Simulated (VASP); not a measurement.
# Cs2AgSbBr6 (Fm-3m) in VASP: notebook

Cs2AgSbBr6 is run at these levels: r2SCAN; tasks: single point.

Program: VASP 6.6.1. These are calculated values, not measurements. Logs are shortened: lines on timing, memory, paths and dates and some standing lists are left out, and cuts for length are marked.

## Step 1: The cell of the first run

Symmetry: Fm-3m, No. 225, cubic system. Conventional cell: a = 11.353 Å, b = 11.353 Å, c = 11.353 Å, α = 90.00°, β = 90.00°, γ = 90.00°. Cs (site symmetry -43m) has 12 Br at 4.01 Å and 4 Sb at 4.92 Å and 4 Ag at 4.92 Å within 5.3 Å. Within 3.8 Å of Ag (site symmetry m-3m) lie 6 Br at 2.86 Å. Sb (site symmetry m-3m) has 6 Br at 2.82 Å within 3.7 Å. Within 3.7 Å of Br (site symmetry 4mm) lie 1 Sb at 2.82 Å and 1 Ag at 2.86 Å.

## Step 2: Single point, r2SCAN (36.59 Å³/atom)

The input, POSCAR:

```
Cs2AgSbBr6
1.0
    0.0000000000      5.6766805439      5.6766805439
    5.6766805439      0.0000000000      5.6766805439
    5.6766805439      5.6766805439      0.0000000000
Cs Ag Sb Br
2 1 1 6
Direct
    0.7500000000      0.7500000000      0.7500000000
    0.2500000000      0.2500000000      0.2500000000
    0.5000000000      0.5000000000      0.5000000000
    0.0000000000      0.0000000000      0.0000000000
    0.7514821344      0.2485178656      0.2485178656
    0.2485178656      0.2485178656      0.7514821344
    0.2485178656      0.7514821344      0.7514821344
    0.2485178656      0.7514821344      0.2485178656
    0.7514821344      0.2485178656      0.7514821344
    0.7514821344      0.7514821344      0.2485178656
```

The input, INCAR.step1:

```
SYSTEM = Cs2AgSbBr6
PREC = Accurate
ENCUT = 520
ISMEAR = 0
SIGMA = 0.02
LREAL = .False.
LASPH = .True.
NELM = 100
NBANDS = 49
GGA = PE
ALGO = Normal
EDIFF = 1E-4
LWAVE = .True.
LCHARG = .False.
```

The input, INCAR.step2:

```
SYSTEM = Cs2AgSbBr6
PREC = Accurate
ENCUT = 520
EDIFF = 1E-7
ISMEAR = 0
SIGMA = 0.02
LREAL = .False.
LASPH = .True.
NELM = 100
ALGO = Normal
ISIF = 2
LWAVE = .False.
LCHARG = .True.
METAGGA = R2SCAN
LMIXTAU = .True.
LELF = .True.
LVHAR = .True.
NBANDS = 49
ISTART = 1
```

The input, KPOINTS:

```
Automatic mesh
0
Gamma
  4 4 4
  0 0 0
```

Potentials or basis: VASP PAW PBE potentials, release 64 (Cs_sv, Ag, Sb, Br).

Launch:

```sh
> cat potpaw_PBE.64/Cs_sv/POTCAR potpaw_PBE.64/Ag/POTCAR potpaw_PBE.64/Sb/POTCAR potpaw_PBE.64/Br/POTCAR > POTCAR
> cp INCAR.step1 INCAR
> mpirun -np 1 vasp_std > vasp.out
> cp INCAR.step2 INCAR
> mpirun -np 1 vasp_std > vasp.out
```

OUTCAR:

```text
SYSTEM = Cs2AgSbBr6
   PREC = Accurate
   ENCUT = 520
   EDIFF = 1E-7
   ISMEAR = 0
   LREAL = .False.
   LASPH = .True.
   NELM = 100
   ISIF = 2
   METAGGA = R2SCAN
   ISTART = 1

 ion  position               nearest neighbor table
   1  0.750  0.750  0.750-
   2  0.250  0.250  0.250-
   3  0.500  0.500  0.500-   5 2.86   6 2.86   7 2.86   8 2.86   9 2.86  10 2.86
   4  0.000  0.000  0.000-   5 2.82   6 2.82   7 2.82   8 2.82   9 2.82  10 2.82
   5  0.751  0.249  0.249-   4 2.82   3 2.86
   6  0.249  0.249  0.751-   4 2.82   3 2.86
   7  0.249  0.751  0.751-   4 2.82   3 2.86
   8  0.249  0.751  0.249-   4 2.82   3 2.86
   9  0.751  0.249  0.751-   4 2.82   3 2.86
  10  0.751  0.751  0.249-   4 2.82   3 2.86

  LATTYP: Found a face centered cubic cell.
 ALAT       =    11.3533610878

  Lattice vectors:

 A1 = (   0.0000000000,   5.6766805439,   5.6766805439)
 A2 = (   5.6766805439,   0.0000000000,   5.6766805439)
 A3 = (   5.6766805439,   5.6766805439,   0.0000000000)

Analysis of symmetry for initial positions (statically):
=====================================================================
 Subroutine PRICEL returns:
 Original cell was already a primitive cell.

 Routine SETGRP: Setting up the symmetry group for a
 face centered cubic supercell.

 Subroutine GETGRP returns: Found 48 space group operations
 (whereof 48 operations were pure point group operations)
 out of a pool of 48 trial point group operations.

The static configuration has the point symmetry O_h .

Analysis of symmetry for dynamics (positions and initial velocities):
=====================================================================
 Subroutine PRICEL returns:
 Original cell was already a primitive cell.

 Routine SETGRP: Setting up the symmetry group for a
 face centered cubic supercell.

 Subroutine GETGRP returns: Found 48 space group operations
 (whereof 48 operations were pure point group operations)
 out of a pool of 48 trial point group operations.

The dynamic configuration has the point symmetry O_h .

 Subroutine INISYM returns: Found 48 space group operations
 (whereof 48 operations are pure point group operations),
 and found     1 'primitive' translations

[... 95 lines left out ...]
   EDIFFG = 0.1E-05   stopping-criterion for IOM
   NSW    =      0    number of steps for IOM
   IBRION =     -1    ionic relax: 0-MD 1-quasi-New 2-CG
   NFREE  =      0    steps in history (QN), initial steepest desc. (CG)
   ISIF   =      2    stress and relaxation
   ISYM   =      2    0-nonsym 1-usesym 2-fastsym
   POTIM  = 0.5000    time-step for ionic-motion
   TEBEG  =    0.0;   TEEND  =   0.0 temperature during run
   PSTRESS=    0.0 pullay stress
   NELECT =      76.0000    total number of electrons
   NUPDOWN=      -1.0000    fix difference up-down
   EMIN   =  10.00;   EMAX   =-10.00  energy-range for DOS
   EFERMI =   0.00;   METHOD = LEGACY
   ISMEAR =     0;   SIGMA  =   0.02  broadening in eV -4-tet -1-fermi 0-gaus
   EFERMI_NEDOS =   21; number of points for ismear=-14 and -15
   IALGO  =     38    algorithm
   IMIX   =      4    mixing-type and parameters
     AMIX     =   0.40;   BMIX     =  1.00
     AMIX_MAG =   1.60;   BMIX_MAG =  1.00
  volume/ion in A,a.u.               =      36.59       246.89
  Fermi-wavevector in a.u.,A,eV,Ry     =   0.969560  1.832204 12.790123  0.940048
  Thomas-Fermi vector in A             =   2.099623
   LORBIT       =      0    0 simple, 1 ext, 2 COOP (PROOUT), +10 PAW based schemes
   METAGGA = R2SCAN    functional components
   LHFCALC =     F    Hartree Fock is set to
   AEXX    =    0.0000 exact exchange contribution
   IVDW    =     0    specifies the selected vdW correction
   LEPSILON=     F    determine dielectric tensor
   LRPA    =     F    only Hartree local field effects (RPA)
 non-spin polarized calculation
 Gauss-broadening in eV      SIGMA  =   0.02
  energy-cutoff  :      520.00
  volume of cell :      365.86
 maximum number of plane-waves:      9912
   NGX = 29   NGY = 29   NGZ = 29

 number of electron      76.0000004 magnetization

 Free energy of the ion-electron system (eV)
  ---------------------------------------------------
  ext. energy  EPLUGINS =         0.00000000
  ---------------------------------------------------
  free energy    TOTEN  =      -189.10326757 eV

  energy without entropy =     -189.10326757  energy(sigma->0) =     -189.10326757

 E-fermi :   1.1236     XC(G=0):  -8.3655

 val. band max:        0.9795116688   @ k =   0.5000   0.5000   0.0000
 cond. band min:       2.1565411694   @ k =   0.5000   0.0000   0.0000
 fundamental gap:      1.1770295006
 Fermi energy:         1.1236391116

 k-point     1 :       0.0000    0.0000    0.0000
  band No.  band energies     occupation
      1     -20.5713      2.00000
      2     -20.5656      2.00000
      3     -14.3715      2.00000
      4     -13.8701      2.00000
      5     -13.8701      2.00000
      6     -13.8701      2.00000
[... 405 lines left out ...]
     48       7.3888      0.00000
     49       7.6972      0.00000

------------------------ aborting loop because EDIFF is reached ----------------------------------------

  FORCE on cell =-STRESS in cart. coord.  units (eV):
  Direction    XX          YY          ZZ          XY          YZ          ZX
  --------------------------------------------------------------------------------------
  -------------------------------------------------------------------------------------
  Total       -1.6777746     -1.6777746     -1.6777746     -0.0000000     -0.0000000      0.0000000
  in kB       -7.3473517     -7.3473517     -7.3473517     -0.0000000     -0.0000000      0.0000000
  external PRESSURE =      -7.3473517 kB  Pullay stress =       0.0000000 kB

 VOLUME and BASIS-vectors are now :
 -----------------------------------------------------------------------------
  energy-cutoff  :      520.00
  volume of cell :      365.86
      direct lattice vectors                 reciprocal lattice vectors
     0.000000000  5.676680544  5.676680544    -0.088079644  0.088079644  0.088079644
     5.676680544  0.000000000  5.676680544     0.088079644 -0.088079644  0.088079644
     5.676680544  5.676680544  0.000000000     0.088079644  0.088079644 -0.088079644

 POSITION                                       TOTAL-FORCE (eV/Angst)
 -----------------------------------------------------------------------------------
      8.51502      8.51502      8.51502        -0.000000     -0.000000     -0.000000
      2.83834      2.83834      2.83834        -0.000000     -0.000000     -0.000000
      5.67668      5.67668      5.67668        -0.000000      0.000000     -0.000000
      0.00000      0.00000      0.00000        -0.000000      0.000000     -0.000000
      2.82151      5.67668      5.67668        -0.008247      0.000000     -0.000000
      5.67668      5.67668      2.82151        -0.000000      0.000000     -0.008247
      8.53185      5.67668      5.67668         0.008247      0.000000     -0.000000
      5.67668      2.82151      5.67668        -0.000000     -0.008247     -0.000000
      5.67668      8.53185      5.67668        -0.000000      0.008247     -0.000000
      5.67668      5.67668      8.53185        -0.000000      0.000000      0.008247
 -----------------------------------------------------------------------------------
    total drift:                                0.000000      0.000000     -0.000000

  FREE ENERGIE OF THE ION-ELECTRON SYSTEM (eV)
  ---------------------------------------------------
  free  energy   TOTEN  =      -189.1032675677 eV

  energy  without entropy=     -189.1032675677  energy(sigma->0) =     -189.10326757
```

OSZICAR.step1:

```text
N       E                     dE             d eps       ncg     rms          rms(c)
DAV:   1     0.534277515000E+03    0.53428E+03   -0.30550E+04   784   0.129E+03
DAV:   2     0.219225856622E+02   -0.51235E+03   -0.49878E+03  1034   0.234E+02
DAV:   3    -0.298131307790E+02   -0.51736E+02   -0.51488E+02   943   0.819E+01
DAV:   4    -0.306700434307E+02   -0.85691E+00   -0.85548E+00   968   0.119E+01
DAV:   5    -0.306825542062E+02   -0.12511E-01   -0.12507E-01   976   0.143E+00    0.793E+00
DAV:   6    -0.294354323645E+02    0.12471E+01   -0.21457E+00   903   0.800E+00    0.524E+00
DAV:   7    -0.293769854668E+02    0.58447E-01   -0.11005E+00   928   0.380E+00    0.233E+00
DAV:   8    -0.293822485034E+02   -0.52630E-02   -0.81800E-02   919   0.118E+00    0.746E-01
DAV:   9    -0.293850794609E+02   -0.28310E-02   -0.93568E-03   920   0.563E-01    0.179E-01
DAV:  10    -0.293860353268E+02   -0.95587E-03   -0.15845E-03   968   0.174E-01    0.903E-02
DAV:  11    -0.293862974953E+02   -0.26217E-03   -0.26569E-04   784   0.870E-02    0.168E-02
DAV:  12    -0.293863280019E+02   -0.30507E-04   -0.48707E-05   600   0.376E-02
   1 F= -.29386328E+02 E0= -.29386328E+02  d E =-.377710E-35
```

Run time: 7.8 min. Hardware: 1 thread of Intel Xeon 6975P-C (Granite Rapids), shared host; peak memory 0.63 GiB.

What came out:

* Free energy: -189.1033 eV
* Pressure: -0.7 GPa
* Largest force: 0.008 eV/Å
* Band gap on the k mesh: 1.18 eV (least direct gap 2.32 eV)

Forces on the atoms (eV/Å):
```
Cs   0.000  0.000  0.000
Cs   0.000  0.000  0.000
Ag   0.000  0.000  0.000
Sb   0.000  0.000  0.000
Br  -0.008  0.000  0.000
Br   0.000  0.000 -0.008
Br   0.008  0.000  0.000
Br   0.000 -0.008  0.000
Br   0.000  0.008  0.000
Br   0.000  0.000  0.008
```

Levels at points of the mesh, in eV from the valence-band top:
```tsv
k point	band 36	band 37	band 38	band 39	band 40	band 41
(0.00, 0.00, 0.00)	-1.47	-1.07	-1.07	2.22	2.22	2.22
(0.50, 0.00, 0.00)	-1.54	-1.54	-1.18	1.18	3.41	3.41
(0.50, 0.50, 0.00)	-1.49	-1.08	0.00	2.62	2.62	2.92
```

Caveat: the PAW data sets were made with another functional, which shifts forces and pressure a little; spin-orbit coupling is left out, which moves the levels of the heavy elements.

## Step 3: Single point, r2SCAN (37.65 Å³/atom)

This run uses another cell than the first one, of 37.65 Å³/atom.

The input, POSCAR:

```
Cs2AgSbBr6
1.0
    0.0000000000      5.7312673593      5.7312673593
    5.7312673593      0.0000000000      5.7312673593
    5.7312673593      5.7312673593      0.0000000000
Cs Ag Sb Br
2 1 1 6
Direct
    0.7500000000      0.7500000000      0.7500000000
    0.2500000000      0.2500000000      0.2500000000
    0.5000000000      0.5000000000      0.5000000000
    0.0000000000      0.0000000000      0.0000000000
    0.7524218586      0.2475781414      0.2475781414
    0.2475781414      0.2475781414      0.7524218586
    0.2475781414      0.7524218586      0.7524218586
    0.2475781414      0.7524218586      0.2475781414
    0.7524218586      0.2475781414      0.7524218586
    0.7524218586      0.7524218586      0.2475781414
```

The input, INCAR.step1:

```
  ALGO = Normal
  EDIFF = 1E-4
  ENCUT = 520
  GGA = PE
  ISMEAR = 0
  LASPH = True
  LCHARG = False
  LREAL = False
  LWAVE = True
  NBANDS = 49
  NELM = 80
  PREC = Accurate
  SIGMA = 0.02
```

The input, INCAR.step2:

```
  ALGO = Normal
  EDIFF = 1E-6
  ENCUT = 520
  ISIF = 2
  ISMEAR = 0
  ISTART = 1
  LASPH = True
  LCHARG = False
  LMIXTAU = True
  LREAL = False
  LWAVE = False
  METAGGA = R2SCAN
  NBANDS = 49
  NELM = 80
  PREC = Accurate
  SIGMA = 0.02
```

The input, KPOINTS:

```
k-points
0
Gamma
  4 4 4
```

Potentials or basis: VASP PAW PBE potentials, release 64 (Cs_sv, Ag, Sb, Br).

Launch:

```sh
> cat potpaw_PBE.64/Cs_sv/POTCAR potpaw_PBE.64/Ag/POTCAR potpaw_PBE.64/Sb/POTCAR potpaw_PBE.64/Br/POTCAR > POTCAR
> cp INCAR.step1 INCAR
> mpirun -np 1 vasp_std > vasp.out
> cp INCAR.step2 INCAR
> mpirun -np 1 vasp_std > vasp.out
```

Wall time 5.9 min (1 thread of Intel Xeon 6975P-C (Granite Rapids), shared host); peak memory 0.61 GiB.

The run converged. Its results:

- Free energy: -189.0368 eV
- Pressure: -1.3 GPa
- Largest force: 0.016 eV/Å
- Band gap on the k mesh: 1.24 eV (least direct gap 2.33 eV)

Forces in eV/Å, atoms in the order of the input:
```
Cs   0.000  0.000  0.000
Cs   0.000  0.000  0.000
Ag   0.000  0.000  0.000
Sb   0.000  0.000  0.000
Br  -0.016  0.000  0.000
Br   0.000  0.000 -0.016
Br   0.016  0.000  0.000
Br   0.000 -0.016  0.000
Br   0.000  0.016  0.000
Br   0.000  0.000  0.016
```

Levels at points of the mesh, in eV from the valence-band top:
| k point | band 34 | band 35 | band 36 | band 37 | band 38 | band 39 | band 40 | band 41 | band 42 | band 43 |
| --- | --- | --- | --- | --- | --- | --- | --- | --- | --- | --- |
| (0.00, 0.00, 0.00) | -1.35 | -1.35 | -1.35 | -1.03 | -1.03 | 2.29 | 2.29 | 2.29 | 4.04 | 4.97 |
| (0.50, 0.00, 0.00) | -1.63 | -1.61 | -1.45 | -1.45 | -1.09 | 1.24 | 3.41 | 3.41 | 5.36 | 5.56 |
| (0.50, 0.50, 0.00) | -1.67 | -1.67 | -1.37 | -1.04 | 0.00 | 2.66 | 2.66 | 2.95 | 4.28 | 5.64 |

Caveat: the PAW data sets were made with another functional, which shifts forces and pressure a little; spin-orbit coupling is left out, which moves the levels of the heavy elements. A k mesh can miss the band edges.
